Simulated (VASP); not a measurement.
# SrCa (P-6m2) in VASP: notebook

Runs on SrCa. Level: PBEsol. Tasks: single point.

All numbers are computed with VASP 6.6.1; they aren't measurements. Logs are shortened: lines on timing, memory, paths and dates and some standing lists are left out, and cuts for length are marked.

**1. The cell of the first run**

Symmetry: P-6m2, No. 187, hexagonal system. Conventional cell: a = 4.044 Å, b = 4.044 Å, c = 6.650 Å, α = 90.00°, β = 90.00°, γ = 120.00°. Within 5.3 Å of Sr (site symmetry -6m2) lie 6 Sr at 4.04 Å and 6 Ca at 4.06 Å. Within 5.3 Å of Ca (site symmetry -6m2) lie 6 Ca at 4.04 Å and 6 Sr at 4.06 Å.

**2. Single point, PBEsol**

Input file INCAR:

```
SYSTEM = SrCa
PREC     = Accurate       ! precision mode
ENCUT    = 500            ! plane-wave cutoff, eV
EDIFF    = 1E-6           ! SCF threshold, eV
ISMEAR   = -1             ! smearing method
SIGMA    = 0.1            ! smearing width, eV
LREAL    = .FALSE.        ! projectors in reciprocal space
LASPH    = .TRUE.         ! aspherical terms in the spheres
NELM     = 120            ! most SCF steps
ALGO     = Normal         ! electronic algorithm
ISIF     = 2              ! what is computed and relaxed
LWAVE    = .FALSE.        ! write WAVECAR
LCHARG   = .FALSE.        ! write CHGCAR
GGA      = PS             ! functional
NBANDS   = 17             ! bands
GGA_COMPAT= .FALSE.
```

Input file KPOINTS:

```
regular mesh
0
G
  8 8 5
  0 0 0
```

Input file POSCAR:

```
SrCa
1.0
    4.0440645161      0.0000000000      0.0000000000
   -2.0220322580      3.5022652352      0.0000000000
    0.0000000000      0.0000000000      6.6501651955
Sr Ca
1 1
Direct
    0.6666666667      0.3333333333      0.5000000000
    0.0000000000      0.0000000000      0.0000000000
```

Potentials or basis: VASP PAW PBE potentials, release 64 (Sr_sv, Ca_sv).

Run with:

```
cat potpaw_PBE.64/Sr_sv/POTCAR potpaw_PBE.64/Ca_sv/POTCAR > POTCAR
mpirun -np 1 vasp_std > vasp.out
```

OUTCAR:

```text
SYSTEM = SrCa
   PREC = Accurate
   ENCUT = 500
   EDIFF = 1E-6
   ISMEAR = -1
   LREAL = .FALSE.
   LASPH = .TRUE.
   NELM = 120
   ISIF = 2
   GGA = PS

 ion  position               nearest neighbor table
   1  0.667  0.333  0.500-   2 4.06   2 4.06   2 4.06   2 4.06   2 4.06   2 4.06
   2  0.000  0.000  0.000-   1 4.06   1 4.06   1 4.06   1 4.06   1 4.06   1 4.06

  LATTYP: Found a hexagonal cell.
 ALAT       =     4.0440645161
 C/A-ratio  =     1.6444260889

  Lattice vectors:

 A1 = (   4.0440645161,   0.0000000000,   0.0000000000)
 A2 = (  -2.0220322580,   3.5022652352,   0.0000000000)
 A3 = (   0.0000000000,   0.0000000000,   6.6501651955)

Analysis of symmetry for initial positions (statically):
=====================================================================
 Subroutine PRICEL returns:
 Original cell was already a primitive cell.

 Routine SETGRP: Setting up the symmetry group for a
 hexagonal supercell.

 Subroutine GETGRP returns: Found 12 space group operations
 (whereof 12 operations were pure point group operations)
 out of a pool of 24 trial point group operations.

The static configuration has the point symmetry D_3h.

Analysis of symmetry for dynamics (positions and initial velocities):
=====================================================================
 Subroutine PRICEL returns:
 Original cell was already a primitive cell.

 Routine SETGRP: Setting up the symmetry group for a
 hexagonal supercell.

 Subroutine GETGRP returns: Found 12 space group operations
 (whereof 12 operations were pure point group operations)
 out of a pool of 24 trial point group operations.

The dynamic configuration has the point symmetry D_3h.

 Subroutine INISYM returns: Found 12 space group operations
 (whereof 12 operations are pure point group operations),
 and found     1 'primitive' translations

----------------------------------------------------------------------------------------

                                     Primitive cell

  volume of cell :      94.1889

  direct lattice vectors                    reciprocal lattice vectors
     4.044064516  0.000000000  0.000000000     0.247275976  0.142764744  0.000000000
    -2.022032258  3.502265235  0.000000000     0.000000000  0.285529488  0.000000000
     0.000000000  0.000000000  6.650165195     0.000000000  0.000000000  0.150372204

  length of vectors
     4.044064516  4.044066793  6.650165195     0.285529649  0.285529488  0.150372204

[... 79 lines left out ...]
   NELM   =    120;   NELMIN=  2; NELMDL= -5     # of ELM steps
   EDIFF  = 0.1E-05   stopping-criterion for ELM
   LREAL  =      F    real-space projection
   EDIFFG = 0.1E-04   stopping-criterion for IOM
   NSW    =      0    number of steps for IOM
   IBRION =     -1    ionic relax: 0-MD 1-quasi-New 2-CG
   NFREE  =      0    steps in history (QN), initial steepest desc. (CG)
   ISIF   =      2    stress and relaxation
   ISYM   =      2    0-nonsym 1-usesym 2-fastsym
   POTIM  = 0.5000    time-step for ionic-motion
   TEBEG  =    0.0;   TEEND  =   0.0 temperature during run
   PSTRESS=    0.0 pullay stress
   NELECT =      20.0000    total number of electrons
   NUPDOWN=      -1.0000    fix difference up-down
   EMIN   =  10.00;   EMAX   =-10.00  energy-range for DOS
   EFERMI =   0.00;   METHOD = LEGACY
   ISMEAR =    -1;   SIGMA  =   0.10  broadening in eV -4-tet -1-fermi 0-gaus
   EFERMI_NEDOS =   21; number of points for ismear=-14 and -15
   IALGO  =     38    algorithm
   IMIX   =      4    mixing-type and parameters
     AMIX     =   0.40;   BMIX     =  1.00
     AMIX_MAG =   1.60;   BMIX_MAG =  1.00
  volume/ion in A,a.u.               =      47.09       317.81
  Fermi-wavevector in a.u.,A,eV,Ry     =   0.976679  1.845655 12.978611  0.953901
  Thomas-Fermi vector in A             =   2.107316
   LORBIT       =      0    0 simple, 1 ext, 2 COOP (PROOUT), +10 PAW based schemes
   GGA     = PS    functional components
   LHFCALC =     F    Hartree Fock is set to
   AEXX    =    0.0000 exact exchange contribution
   IVDW    =     0    specifies the selected vdW correction
   LEPSILON=     F    determine dielectric tensor
   LRPA    =     F    only Hartree local field effects (RPA)
 non-spin polarized calculation
  energy-cutoff  :      500.00
  volume of cell :       94.19
 maximum number of plane-waves:      2430
 NGX is ok and might be reduce to    30
   NGX = 15   NGY = 15   NGZ = 25

 number of electron      20.0000002 magnetization

 Free energy of the ion-electron system (eV)
  ---------------------------------------------------
  ext. energy  EPLUGINS =         0.00000000
  ---------------------------------------------------
  free energy    TOTEN  =        -3.96525633 eV

  energy without entropy =       -3.88228543  energy(sigma->0) =       -3.92377088

 E-fermi :   1.7712     XC(G=0):  -7.7001

 val. band max:        1.7602598757   @ k =   0.0000   0.0000   0.0000
 cond. band min:       1.8093099004   @ k =   0.2500   0.1250   0.0000
 fundamental gap:      0.0490500247
 Fermi energy:         1.7711917514

 k-point     1 :       0.0000    0.0000    0.0000
  band No.  band energies     occupation
      1     -40.2692      2.00000
      2     -34.4707      2.00000
      3     -21.3351      2.00000
      4     -21.2851      2.00000
      5     -21.2851      2.00000
      6     -16.4848      2.00000
[... 457 lines left out ...]
      4     -21.3260      2.00000
      5     -21.3004      2.00000
      6     -16.5945      2.00000
[... 9 lines left out ...]
     16       4.9606      0.00000
     17       5.5778      0.00000

 [... further k-points ...]

------------------------ aborting loop because EDIFF is reached ----------------------------------------

  FORCE on cell =-STRESS in cart. coord.  units (eV):
  Direction    XX          YY          ZZ          XY          YZ          ZX
  --------------------------------------------------------------------------------------
  -------------------------------------------------------------------------------------
  Total       -0.0833487     -0.0833488     -0.2022049     -0.0000000      0.0000000      0.0000000
  in kB       -1.4177828     -1.4177850     -3.4395586     -0.0000000      0.0000000      0.0000000
  external PRESSURE =      -2.0917088 kB  Pullay stress =       0.0000000 kB

 VOLUME and BASIS-vectors are now :
 -----------------------------------------------------------------------------
  energy-cutoff  :      500.00
  volume of cell :       94.19
      direct lattice vectors                 reciprocal lattice vectors
     4.044064516  0.000000000  0.000000000     0.247275976  0.142764744  0.000000000
    -2.022032258  3.502265235  0.000000000     0.000000000  0.285529488  0.000000000
     0.000000000  0.000000000  6.650165195     0.000000000  0.000000000  0.150372204

 POSITION                                       TOTAL-FORCE (eV/Angst)
 -----------------------------------------------------------------------------------
      2.02203      1.16742      3.32508        -0.000000      0.000000      0.000000
      0.00000      0.00000      0.00000         0.000000      0.000000      0.000000
 -----------------------------------------------------------------------------------
    total drift:                               -0.000000     -0.000002      0.000000

  FREE ENERGIE OF THE ION-ELECTRON SYSTEM (eV)
  ---------------------------------------------------
  free  energy   TOTEN  =        -3.9652563331 eV

  energy  without entropy=       -3.8822854284  energy(sigma->0) =       -3.92377088
```

stdout:

```text
POSCAR found type information on POSCAR SrCa
 POSCAR found :  2 types and       2 ions
 scaLAPACK will be used
 -----------------------------------------------------------------------------
|                                                                             |
|                                                                             |
|     You enforced a specific xc type in the INCAR file but a different       |
|     I HOPE YOU KNOW WHAT YOU ARE DOING!                                     |
|                                                                             |
 -----------------------------------------------------------------------------

 LDA part: xc-table for (Slater+PW92), standard interpolation
 POSCAR, INCAR and KPOINTS ok, starting setup
 FFT: planning ... GRIDC
 FFT: planning ... GRID_SOFT
 FFT: planning ... GRID
 WAVECAR not read
 entering main loop
```

Wall time 46 s (1 thread of Intel Xeon 8259CL, shared host); peak memory 0.22 GiB.

What came out:

* Free energy: -3.9653 eV
* Pressure: -0.2 GPa
* Band gap on the k mesh: zero (bands 10 and 11 overlap by 0.23 eV)

Caveat: the PAW data sets were made with another functional, which shifts forces and pressure a little.

**3. Single point, PBEsol**

This run uses another cell than the first one, of 48.60 Å³/atom.

Input file INCAR:

```
PREC     = Accurate       # precision mode
ENCUT    = 500            # plane-wave cutoff, eV
EDIFF    = 1E-6           # SCF threshold, eV
ISMEAR   = -1             # smearing method
SIGMA    = 0.1            # smearing width, eV
LREAL    = F              # projectors in reciprocal space
LASPH    = T              # aspherical terms in the spheres
NELM     = 120            # most SCF steps
ALGO     = Normal         # electronic algorithm
ISIF     = 2              # what is computed and relaxed
LWAVE    = F              # write WAVECAR
LCHARG   = F              # write CHGCAR
GGA      = PS             # functional
NBANDS   = 17             # bands
GGA_COMPAT= F
```

Input file KPOINTS:

```
regular mesh
0
Gamma
  8 8 5
```

Input file POSCAR:

```
SrCa
1.0
    4.0866367447      0.0000000000      0.0000000000
   -2.0433183724      3.5391338944      0.0000000000
    0.0000000000      0.0000000000      6.7201720790
Sr Ca
1 1
Direct
    0.6666666667      0.3333333333      0.5000000000
    0.0000000000      0.0000000000      0.0000000000
```

Potentials or basis: VASP PAW PBE potentials, release 64 (Sr_sv, Ca_sv).

Run with:

```
cat potpaw_PBE.64/Sr_sv/POTCAR potpaw_PBE.64/Ca_sv/POTCAR > POTCAR
mpirun -np 1 vasp_std > vasp.out
```

It took 51 s on 1 thread of Intel Xeon 8259CL, shared host; peak memory 0.23 GiB.

It converged, with:

* Free energy: -3.9578 eV
* Pressure: -0.6 GPa
* Band gap on the k mesh: zero (bands 10 and 11 overlap by 0.28 eV)

Stress tensor (GPa, compression positive):
```
-0.55  0.00  0.00
 0.00 -0.55  0.00
 0.00  0.00 -0.77
```

Levels at points of the mesh, in eV from the Fermi level:
| k point | band 6 | band 7 | band 8 | band 9 | band 10 | band 11 | band 12 | band 13 | band 14 | band 15 |
| --- | --- | --- | --- | --- | --- | --- | --- | --- | --- | --- |
| (0.00, 0.00, 0.00) | -18.31 | -18.21 | -18.21 | -3.82 | -1.11 | -0.04 | 2.20 | 2.20 | 2.20 | 2.74 |
| (0.50, 0.00, 0.00) | -18.45 | -18.28 | -18.26 | -1.12 | -0.55 | 0.13 | 0.30 | 1.34 | 1.89 | 2.16 |

Caveat: the PAW data sets were made with another functional, which shifts forces and pressure a little.

The gap in the log of VASP goes by the Fermi energy; the results here count the filled bands.